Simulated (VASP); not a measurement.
## Which magnetic order does V4GaS8 take?

Aim: compare collinear orders of V4GaS8. The start is a cell from a database of measured crystal structures.

Program: VASP 6.6.1. Level of theory: PBE, DFT+U (V d 3.2 eV), spin-polarised, from parallel moments; plane waves and PAW (V_sv, Ga_d, S), in the first sound run; inputs show where later runs differ. Results are calculated unless marked as measured.

### Step 1. Set-up

Symmetry: R3m, No. 160, trigonal system. The conventional cell has a = 6.799 Å, b = 6.799 Å, c = 16.782 Å, α = 90.00°, β = 90.00°, γ = 120.00°. Nearest to V lie 6 S at 2.25 to 2.52 Å. Nearest to V lie 6 S at 2.27 to 2.50 Å. Nearest to Ga lie 4 S at 2.30 to 2.32 Å. Nearest to S lie 1 Ga at 2.32 Å and 3 V at 2.51 Å. Nearest to S lie 1 Ga at 2.30 Å and 3 V at 2.50 to 2.52 Å. Nearest to S lie 3 V at 2.25 to 2.27 Å. Farther neighbours and most contacts between anions are not listed.

### Step 2. Magnetic order, start order ferro

Each run starts from other signs of the moments at the same geometry and cutoff; gentle mixing helps it keep them. Any wave vector in a name is a fraction of the reciprocal vectors of the first cell as typed.

Input file INCAR:

```
SYSTEM = V4GaS8
PREC = Normal
ENCUT = 350
EDIFF = 1E-06
NELM = 150
ISMEAR = -1
SIGMA = 0.05
LREAL = .FALSE.
ALGO = Normal
GGA = PE
NBANDS = 73
ISPIN = 2
MAGMOM = 2 2 2 2 0 0 0 0 0 0 0 0 0
LDAU = .TRUE.
LDAUTYPE = 2
LDAUL = 2 -1 -1
LDAUU = 3.2 0 0
LDAUJ = 0 0 0
LDAUPRINT = 1
LASPH = .TRUE.
LMAXMIX = 4
LORBIT = 11
LWAVE = .FALSE.
LCHARG = .TRUE.
KPAR = 4
AMIX = 0.2
BMIX = 1E-04
AMIX_MAG = 0.8
BMIX_MAG = 1E-04
```

Input file POSCAR:

```
V4GaS8
1.0
    3.3995000000      1.9627022401      5.5940000000
   -3.3995000000      1.9627022401      5.5940000000
    0.0000000000     -3.9254044802      5.5940000000
V Ga S
4 1 8
Direct
    0.3944000000      0.3944000000      0.8115000000
    0.8115000000      0.3944000000      0.3944000000
    0.3944000000      0.8115000000      0.3944000000
    0.3903000000      0.3903000000      0.3903000000
    0.0000000000      0.0000000000      0.0000000000
    0.1384000000      0.1384000000      0.1384000000
    0.1344000000      0.1344000000      0.5863000000
    0.5863000000      0.1344000000      0.1344000000
    0.1344000000      0.5863000000      0.1344000000
    0.6245000000      0.6245000000      0.1187000000
    0.1187000000      0.6245000000      0.6245000000
    0.6245000000      0.1187000000      0.6245000000
    0.6285000000      0.6285000000      0.6285000000
```

Input file KPOINTS:

```
Automatic mesh
0
Gamma
6 6 6
0 0 0
```

The projector-augmented-wave data sets are V_sv, Ga_d and S (PBE family, release 64).

Launch:

```bash
$ mpirun -np 4 vasp_std
```

What it wrote:

```text
[banner, memory and clock lines left out]
running    4 mpi-ranks, on    1 nodes
 distrk:  each k-point on    1 cores,    4 groups
 distr:  one band on    1 cores,    1 groups

 POSCAR found type information on POSCAR V GaS
 POSCAR found :  3 types and      13 ions
 LDA part: xc-table for (Slater+PW92), standard interpolation
 POSCAR, INCAR and KPOINTS ok, starting setup
 FFT: planning ... GRIDC
 FFT: planning ... GRID_SOFT
 FFT: planning ... GRID
 WAVECAR not read
 entering main loop
       N       E                     dE             d eps       ncg     rms          rms(c)
DAV:   1     0.123326842322E+04    0.12333E+04   -0.47407E+04 11513   0.133E+03
DAV:   2     0.972232851815E+02   -0.11360E+04   -0.10771E+04  9842   0.446E+02
DAV:   3    -0.714652459954E+02   -0.16869E+03   -0.16047E+03 11980   0.150E+02
DAV:   4    -0.821198134616E+02   -0.10655E+02   -0.10515E+02 11398   0.387E+01
DAV:   5    -0.825185369647E+02   -0.39872E+00   -0.39721E+00 12668   0.775E+00    0.473E+01
DAV:   6    -0.723856668221E+02    0.10133E+02   -0.35009E+01 11849   0.330E+01    0.227E+01
DAV:   7    -0.718479651027E+02    0.53770E+00   -0.41572E+00 11557   0.135E+01    0.177E+01
DAV:   8    -0.719163950364E+02   -0.68430E-01   -0.50079E+00 11398   0.106E+01    0.922E+00
DAV:   9    -0.718904884907E+02    0.25907E-01   -0.15647E+00 11913   0.679E+00    0.720E+00
DAV:  10    -0.718225348095E+02    0.67954E-01   -0.32111E-01 11472   0.356E+00    0.440E+00
DAV:  11    -0.718209630648E+02    0.15717E-02   -0.23028E-01 11659   0.235E+00    0.180E+00
DAV:  12    -0.718177836389E+02    0.31794E-02   -0.11623E-01 11485   0.194E+00    0.864E-01
DAV:  13    -0.718252163937E+02   -0.74328E-02   -0.27773E-02 11533   0.670E-01    0.717E-01
DAV:  14    -0.718326464141E+02   -0.74300E-02   -0.12848E-02 11584   0.579E-01    0.517E-01
DAV:  15    -0.718408433650E+02   -0.81970E-02   -0.12428E-02 11257   0.543E-01    0.397E-01
DAV:  16    -0.718470067469E+02   -0.61634E-02   -0.10803E-02 11597   0.483E-01    0.263E-01
DAV:  17    -0.718492215037E+02   -0.22148E-02   -0.26042E-03 11647   0.204E-01    0.167E-01
DAV:  18    -0.718502466248E+02   -0.10251E-02   -0.15398E-03 11727   0.150E-01    0.113E-01
DAV:  19    -0.718508505294E+02   -0.60390E-03   -0.10075E-03 11463   0.108E-01    0.680E-02
DAV:  20    -0.718510155972E+02   -0.16507E-03   -0.63935E-04 11556   0.761E-02    0.436E-02
DAV:  21    -0.718510510098E+02   -0.35413E-04   -0.76648E-05 11451   0.379E-02    0.285E-02
DAV:  22    -0.718510626616E+02   -0.11652E-04   -0.14034E-05 11040   0.188E-02    0.145E-02
DAV:  23    -0.718510667106E+02   -0.40491E-05   -0.80805E-06  9049   0.922E-03    0.833E-03
DAV:  24    -0.718510687592E+02   -0.20486E-05   -0.17692E-06  6857   0.635E-03    0.452E-03
DAV:  25    -0.718510692612E+02   -0.50195E-06   -0.17656E-06  6109   0.542E-03
   1 F= -.71851069E+02 E0= -.71818720E+02  d E =-.646989E-01  mag=     6.8486
```

Wall time 79 s (4 MPI ranks of Intel Xeon 6975P-C (Granite Rapids), shared host); peak memory 1.9 GiB; 5.2 min of CPU time.

The logs omit lines about the potential files and the build; timing stands in the text.

OUTCAR, selected parts (step 2):

```text
ion  position               nearest neighbor table
   1  0.394  0.394  0.812-  11 2.25  12 2.25  13 2.29   6 2.51   9 2.52   8 2.52   2 2.84   3 2.84
                             4 2.91
   2  0.812  0.394  0.394-  12 2.25  10 2.25  13 2.29   6 2.51   9 2.52   7 2.52   1 2.84   3 2.84
                             4 2.91
   3  0.394  0.812  0.394-  11 2.25  10 2.25  13 2.29   6 2.51   8 2.52   7 2.52   1 2.84   2 2.84
                             4 2.91
   4  0.390  0.390  0.390-  10 2.27  11 2.27  12 2.27   7 2.50   9 2.50   8 2.50   1 2.91   2 2.91
                             3 2.91
   5  0.000  0.000  0.000-   7 2.30   8 2.30   9 2.30   6 2.32
   6  0.138  0.138  0.138-   5 2.32   1 2.51   3 2.51   2 2.51
   7  0.134  0.134  0.586-   5 2.30   4 2.50   2 2.52   3 2.52
   8  0.586  0.134  0.134-   5 2.30   4 2.50   3 2.52   1 2.52
   9  0.134  0.586  0.134-   5 2.30   4 2.50   2 2.52   1 2.52
  10  0.624  0.624  0.119-   2 2.25   3 2.25   4 2.27
  11  0.119  0.624  0.624-   3 2.25   1 2.25   4 2.27
  12  0.624  0.119  0.624-   2 2.25   1 2.25   4 2.27
  13  0.629  0.629  0.629-   1 2.29   2 2.29   3 2.29

  LATTYP: Found a trigonal (rhomboedric) cell.
 ALAT       =     6.8338595488
 COS(alpha) =     0.5050879945

 Subroutine GETGRP returns: Found  6 space group operations
 (whereof  6 operations were pure point group operations)

The static configuration has the point symmetry C_3v.

 Found     32 irreducible k-points:

   k-points           NKPTS =     32   k-points in BZ     NKDIM =     32   number of bands    NBANDS=     73

   dimension x,y,z NGX =    32 NGY =   32 NGZ =   32
   dimension x,y,z NGXF=    64 NGYF=   64 NGZF=   64

   ENCUT  =  350.0 eV  25.72 Ry    5.07 a.u.  10.42 10.42 10.42*2*pi/ulx,y,z

   NELECT =     113.0000    total number of electrons

 k-points in reciprocal lattice and weights: Automatic mesh
   0.00000000  0.00000000  0.00000000       0.005
   0.16666667 -0.00000000  0.00000000       0.028
   0.33333333  0.00000000 -0.00000000       0.028
   0.50000000  0.00000000 -0.00000000       0.014
   0.16666667  0.16666667 -0.00000000       0.028
   0.33333333  0.16666667 -0.00000000       0.056
   0.50000000  0.16666667 -0.00000000       0.056
  -0.33333333  0.16666667  0.00000000       0.056
  -0.16666667  0.16666667  0.00000000       0.028
[...]
-0.33333333  0.50000000  0.33333333       0.028
   0.50000000  0.50000000  0.50000000       0.005

atom =   1  type =  1  l = 2

 onsite density matrix

spin component  1

  0.3484 -0.0000 -0.0000  0.0928 -0.0000
 -0.0000  0.4204  0.0269  0.0000  0.1642
 -0.0000  0.0269  0.6180 -0.0000 -0.0151
  0.0928  0.0000 -0.0000  0.4281  0.0000
 -0.0000  0.1642 -0.0151  0.0000  0.5843

spin component  2

  0.1195 -0.0000  0.0000 -0.0794 -0.0000
 -0.0000  0.1722  0.0051  0.0000 -0.0736
  0.0000  0.0051  0.0622 -0.0000  0.0006
 -0.0794  0.0000 -0.0000  0.1771  0.0000
 -0.0000 -0.0736  0.0006  0.0000  0.1264

 occupancies and eigenvectors

  o =  0.0611  v =  0.0000  0.0000  0.0000  0.0000  0.0000  0.0000 -0.1925  0.9552  0.0000 -0.2250      0.0000  0.0000  0.0000  0.0000  0.0000  0.0000  0.0000  0.0000  0.0000  0.0000
  o =  0.0638  v =  0.0000  0.0000  0.0000  0.0000  0.0000 -0.8189  0.0000  0.0000 -0.5739 -0.0000      0.0000  0.0000  0.0000  0.0000  0.0000  0.0000  0.0000  0.0000  0.0000  0.0000
  o =  0.0733  v =  0.0000  0.0000  0.0000  0.0000  0.0000  0.0000 -0.5603 -0.2952 -0.0000 -0.7739      0.0000  0.0000  0.0000  0.0000  0.0000  0.0000  0.0000  0.0000  0.0000  0.0000
  o =  0.2264  v =  0.0000  0.0000  0.0000  0.0000  0.0000  0.0000 -0.8056 -0.0229 -0.0000  0.5920      0.0000  0.0000  0.0000  0.0000  0.0000  0.0000  0.0000  0.0000  0.0000  0.0000
  o =  0.2327  v =  0.0000  0.0000  0.0000  0.0000  0.0000  0.5739  0.0000  0.0000 -0.8189 -0.0000      0.0000  0.0000  0.0000  0.0000  0.0000  0.0000  0.0000  0.0000  0.0000  0.0000
  o =  0.2872  v = -0.8350  0.0000 -0.0000  0.5503 -0.0000  0.0000  0.0000  0.0000  0.0000  0.0000      0.0000  0.0000  0.0000  0.0000  0.0000  0.0000  0.0000  0.0000  0.0000  0.0000
  o =  0.3157  v =  0.0000 -0.8463  0.1014  0.0000  0.5230  0.0000  0.0000  0.0000  0.0000  0.0000      0.0000  0.0000  0.0000  0.0000  0.0000  0.0000  0.0000  0.0000  0.0000  0.0000
  o =  0.4893  v =  0.5503  0.0000 -0.0000  0.8350 -0.0000  0.0000  0.0000  0.0000  0.0000  0.0000      0.0000  0.0000  0.0000  0.0000  0.0000  0.0000  0.0000  0.0000  0.0000  0.0000
  o =  0.6211  v =  0.0000  0.0756  0.9946  0.0000 -0.0705  0.0000  0.0000  0.0000  0.0000  0.0000      0.0000  0.0000  0.0000  0.0000  0.0000  0.0000  0.0000  0.0000  0.0000  0.0000
  o =  0.6859  v =  0.0000 -0.5273 -0.0201 -0.0000 -0.8494  0.0000  0.0000  0.0000  0.0000  0.0000      0.0000  0.0000  0.0000  0.0000  0.0000  0.0000  0.0000  0.0000  0.0000  0.0000

atom =   2  type =  1  l = 2

 onsite density matrix

spin component  1

  0.5253  0.0309  0.0131  0.1464  0.1022
  0.0309  0.4262 -0.0134 -0.0033  0.1107
  0.0131 -0.0134  0.6180 -0.0233  0.0075
  0.1464 -0.0033 -0.0233  0.4223  0.0309
  0.1022  0.1107  0.0075  0.0309  0.4074

spin component  2

  0.1246  0.0025 -0.0005 -0.0750  0.0030
  0.0025  0.1759 -0.0025 -0.0021 -0.0779
 -0.0005 -0.0025  0.0622 -0.0044 -0.0003
 -0.0750 -0.0021 -0.0044  0.1734  0.0025
  0.0030 -0.0779 -0.0003  0.0025  0.1212

 occupancies and eigenvectors

  o =  0.0611  v =  0.0000  0.0000  0.0000  0.0000  0.0000  0.1948  0.0962  0.9552  0.1667  0.1125      0.0000  0.0000  0.0000  0.0000  0.0000  0.0000  0.0000  0.0000  0.0000  0.0000
  o =  0.0638  v =  0.0000  0.0000  0.0000  0.0000  0.0000  0.4095 -0.4970  0.0000  0.2870 -0.7092      0.0000  0.0000  0.0000  0.0000  0.0000  0.0000  0.0000  0.0000  0.0000  0.0000
  o =  0.0733  v =  0.0000  0.0000  0.0000  0.0000  0.0000  0.6702  0.2802 -0.2952  0.4852  0.3869      0.0000  0.0000  0.0000  0.0000  0.0000  0.0000  0.0000  0.0000  0.0000  0.0000
  o =  0.2264  v =  0.0000  0.0000  0.0000  0.0000  0.0000 -0.5127  0.4028 -0.0229  0.6977 -0.2960      0.0000  0.0000  0.0000  0.0000  0.0000  0.0000  0.0000  0.0000  0.0000  0.0000
  o =  0.2327  v =  0.0000  0.0000  0.0000  0.0000  0.0000  0.2870  0.7092  0.0000 -0.4095 -0.4970      0.0000  0.0000  0.0000  0.0000  0.0000  0.0000  0.0000  0.0000  0.0000  0.0000
  o =  0.2872  v =  0.4175  0.4765 -0.0000 -0.2751 -0.7231  0.0000  0.0000  0.0000  0.0000  0.0000      0.0000  0.0000  0.0000  0.0000  0.0000  0.0000  0.0000  0.0000  0.0000  0.0000
  o =  0.3157  v = -0.4529  0.4231  0.1014  0.7329 -0.2615  0.0000  0.0000  0.0000  0.0000  0.0000      0.0000  0.0000  0.0000  0.0000  0.0000  0.0000  0.0000  0.0000  0.0000  0.0000
[...]
o =  0.2213  v =  0.0000  0.0000  0.0000  0.0000  0.0000  0.0000  0.8172  0.0000  0.0000 -0.5763      0.0000  0.0000  0.0000  0.0000  0.0000  0.0000  0.0000  0.0000  0.0000  0.0000
  o =  0.2213  v =  0.0000  0.0000  0.0000  0.0000  0.0000  0.5763  0.0000 -0.0000 -0.8172 -0.0000      0.0000  0.0000  0.0000  0.0000  0.0000  0.0000  0.0000  0.0000  0.0000  0.0000
  o =  0.3113  v =  0.0000 -0.8500  0.0000  0.0000  0.5267  0.0000  0.0000  0.0000  0.0000  0.0000      0.0000  0.0000  0.0000  0.0000  0.0000  0.0000  0.0000  0.0000  0.0000  0.0000
  o =  0.3113  v = -0.5267  0.0000 -0.0000  0.8500 -0.0000  0.0000  0.0000  0.0000  0.0000  0.0000      0.0000  0.0000  0.0000  0.0000  0.0000  0.0000  0.0000  0.0000  0.0000  0.0000
  o =  0.5926  v =  0.0000 -0.0000 -1.0000  0.0000 -0.0000  0.0000  0.0000  0.0000  0.0000  0.0000      0.0000  0.0000  0.0000  0.0000  0.0000  0.0000  0.0000  0.0000  0.0000  0.0000
  o =  0.6184  v =  0.0000  0.5267 -0.0000  0.0000  0.8500  0.0000  0.0000  0.0000  0.0000  0.0000      0.0000  0.0000  0.0000  0.0000  0.0000  0.0000  0.0000  0.0000  0.0000  0.0000
  o =  0.6184  v = -0.8500  0.0000  0.0000 -0.5267  0.0000  0.0000  0.0000  0.0000  0.0000  0.0000      0.0000  0.0000  0.0000  0.0000  0.0000  0.0000  0.0000  0.0000  0.0000  0.0000

 average (electrostatic) potential at core
       1 -74.3395       2 -74.3395       3 -74.3395       4 -74.0742       5 -63.9382
       6 -85.0384       7 -84.9190       8 -84.9190       9 -84.9190      10 -85.0122
      11 -85.0122      12 -85.0122      13 -85.0681

 E-fermi :   6.9020

 spin component 1
 k-point     1 :       0.0000    0.0000    0.0000
  band No.  band energies     occupation
    ...
     57       5.6424      1.00000
     58       5.6424      1.00000
     59       5.6460      1.00000
     60       6.8802      0.60720
     61       6.8802      0.60720
     62       7.4032      0.00004
     63       7.4448      0.00002
     64       7.5393      0.00000
     65       7.5393      0.00000
     66       8.1048      0.00000
    ...

 k-point     2 :       0.1667   -0.0000    0.0000
  band No.  band energies     occupation
    ...
     57       5.5937      1.00000
     58       5.6766      1.00000
     59       5.7510      1.00000
     60       6.8580      0.70648
     61       6.8941      0.53913
     62       7.3449      0.00014
     63       7.3668      0.00009
     64       7.5235      0.00000
     65       7.6194      0.00000
     66       8.5510      0.00000
    ...

 k-point     3 :       0.3333    0.0000   -0.0000
  band No.  band energies     occupation
    ...
     56       5.2693      1.00000
     57       5.5968      1.00000
     58       5.6570      1.00000
     59       5.7427      1.00000
     60       6.8581      0.70613
     61       6.9332      0.34880
     62       7.2336      0.00131
     63       7.3673      0.00009
     64       7.6285      0.00000
     65       7.7269      0.00000
    ...

 k-point     4 :       0.5000    0.0000   -0.0000
  band No.  band energies     occupation
    ...
     56       5.2464      1.00000
     57       5.6087      1.00000
     58       5.6217      1.00000
     59       5.7029      1.00000
     60       6.8736      0.63828
     61       6.9599      0.23898
     62       7.2048      0.00234
     63       7.3852      0.00006
     64       7.6733      0.00000
     65       7.7707      0.00000
    ...

 k-point     5 :       0.1667    0.1667   -0.0000
  band No.  band energies     occupation
    ...
     57       5.5110      1.00000
     58       5.7307      1.00000
     59       5.7477      1.00000
     60       6.8641      0.68083
     61       6.8932      0.54388
     62       7.3296      0.00019
     63       7.3794      0.00007
     64       7.5799      0.00000
     65       7.6516      0.00000
     66       8.4311      0.00000
    ...

 k-point     6 :       0.3333    0.1667   -0.0000
  band No.  band energies     occupation
    ...
     56       5.2197      1.00000
     57       5.4670      1.00000
     58       5.7313      1.00000
     59       5.7859      1.00000
     60       6.8615      0.69202
     61       6.9291      0.36731
     62       7.3108      0.00028
     63       7.3813      0.00007
     64       7.6725      0.00000
     65       7.7301      0.00000
    ...

  Total       14.8350501     14.8350501     13.5141372      0.0000000      0.0000000      0.0000000
  in kB      106.1344623    106.1344623     96.6842493      0.0000000      0.0000000      0.0000000
  external PRESSURE =     102.9843913 kB  Pullay stress =       0.0000000 kB

  energy-cutoff  :      350.00
  volume of cell :      223.95
      direct lattice vectors                 reciprocal lattice vectors
     3.399500000  1.962702240  5.594000000     0.147080453  0.084916939  0.059587653
    -3.399500000  1.962702240  5.594000000    -0.147080453  0.084916939  0.059587653
     0.000000000 -3.925404480  5.594000000     0.000000000 -0.169833878  0.059587653

 POSITION                                       TOTAL-FORCE (eV/Angst)
 -----------------------------------------------------------------------------------
      0.00000     -1.63729      8.95208         0.000000     -2.086020      1.244915
      1.41793      0.81864      8.95208         1.806546      1.043010      1.244915
     -1.41793      0.81864      8.95208        -1.806546      1.043010      1.244915
      0.00000      0.00000      6.55001         0.000000     -0.000000     -2.184068
      0.00000      0.00000      0.00000         0.000000     -0.000000      0.000778
      0.00000      0.00000      2.32263         0.000000     -0.000000     -0.990159
      0.00000     -1.77389      4.78343         0.000000     -0.561669      0.222720
      1.53623      0.88695      4.78343         0.486419      0.280834      0.222720
     -1.53623      0.88695      4.78343        -0.486419      0.280834      0.222720
      0.00000      1.98547      7.65091         0.000000      1.520075     -0.612512
     -1.71947     -0.99273      7.65091        -1.316424     -0.760038     -0.612512
      1.71947     -0.99273      7.65091         1.316424     -0.760038     -0.612512
      0.00000      0.00000     10.54749         0.000000     -0.000000      0.608080
 -----------------------------------------------------------------------------------
    total drift:                                0.000000      0.000001     -0.008714

  FREE ENERGIE OF THE ION-ELECTRON SYSTEM (eV)
  ---------------------------------------------------
  free  energy   TOTEN  =       -71.8510692612 eV

  energy  without entropy=      -71.7863703880  energy(sigma->0) =      -71.81871982

 total charge
# of ion       s       p       d       tot
------------------------------------------
    1        2.258   6.252   3.027  11.537
    2        2.258   6.252   3.027  11.537
    3        2.258   6.252   3.027  11.537
    4        2.252   6.246   3.037  11.534
    5        0.842   0.770  10.046  11.658
    6        1.334   2.411   0.000   3.745
    7        1.332   2.420   0.000   3.752
    8        1.332   2.420   0.000   3.752
    9        1.332   2.420   0.000   3.752
   10        1.361   2.427   0.000   3.788
   11        1.361   2.427   0.000   3.788
   12        1.361   2.427   0.000   3.788
   13        1.363   2.403   0.000   3.766
--------------------------------------------------
tot         20.644  45.126  22.163  87.933

 magnetization (x)
# of ion       s       p       d       tot
------------------------------------------
    1        0.018   0.018   1.734   1.770
    2        0.018   0.018   1.734   1.770
    3        0.018   0.018   1.734   1.770
    4        0.020   0.018   1.829   1.868
    5        0.003   0.020  -0.003   0.020
    6       -0.007  -0.083   0.000  -0.090
    7       -0.007  -0.078   0.000  -0.085
    8       -0.007  -0.078   0.000  -0.085
    9       -0.007  -0.078   0.000  -0.085
   10       -0.005  -0.134   0.000  -0.140
   11       -0.005  -0.134   0.000  -0.140
   12       -0.005  -0.134   0.000  -0.140
   13       -0.005  -0.143   0.000  -0.149
--------------------------------------------------
tot          0.029  -0.771   7.028   6.286

[... 6 further parts left out ...]
```

The magnetic state follows from one typed start and may not be the lowest.

This step gave:

```
electronic cycles                                 : 25
electrons                                         : 113
free energy (TOTEN)                               : -71.8511 eV
energy at zero smearing                           : -71.8187 eV
Fermi energy                                      : 6.902 eV
moment of the cell, from the last line of the log : 6.849 μB
metallic                                          : yes
```

Spin moment in the PAW sphere by atom:

| atom | spin moment in the PAW sphere (μB) |
| --- | --- |
| V1 | 1.77 |
| V2 | 1.77 |
| V3 | 1.77 |
| V4 | 1.87 |
| Ga5 | 0.02 |
| S6 | -0.09 |
| S7 | -0.09 |
| S8 | -0.09 |
| S9 | -0.09 |
| S10 | -0.14 |
| S11 | -0.14 |
| S12 | -0.14 |
| S13 | -0.15 |

Force by atom:

| atom | x (eV/Å) | y (eV/Å) | z (eV/Å) | size |
| --- | --- | --- | --- | --- |
| V1 | 0.00 | -2.09 | 1.24 | 2.43 |
| V2 | 1.81 | 1.04 | 1.24 | 2.43 |
| V3 | -1.81 | 1.04 | 1.24 | 2.43 |
| V4 | 0.00 | 0.00 | -2.18 | 2.18 |
| Ga5 | 0.00 | 0.00 | 0.00 | 0.00 |
| S6 | 0.00 | 0.00 | -0.99 | 0.99 |
| S7 | 0.00 | -0.56 | 0.22 | 0.60 |
| S8 | 0.49 | 0.28 | 0.22 | 0.60 |
| S9 | -0.49 | 0.28 | 0.22 | 0.60 |
| S10 | 0.00 | 1.52 | -0.61 | 1.64 |
| S11 | -1.32 | -0.76 | -0.61 | 1.64 |
| S12 | 1.32 | -0.76 | -0.61 | 1.64 |
| S13 | 0.00 | 0.00 | 0.61 | 0.61 |

(Continued in part 2 of 4.)

[Lines on the potential files, build, host, timing and source positions are cut from VASP's logs without a mark.]

[Logs are printed without paths, hosts, clocks, repeated set-up lines and the standing remarks that a program may print on its own settings, such as how far it seeks lower states.]

[Hosts, paths, dates, database ids (printed as entryN), source tags and the programs' standing remarks are cut or masked in the printed files.]

[Runs that stopped without an error message from VASP are left out.]

[In band tables of VASP the shares of atoms and orbitals are scaled to a sum of 1 inside the atoms' spheres.]
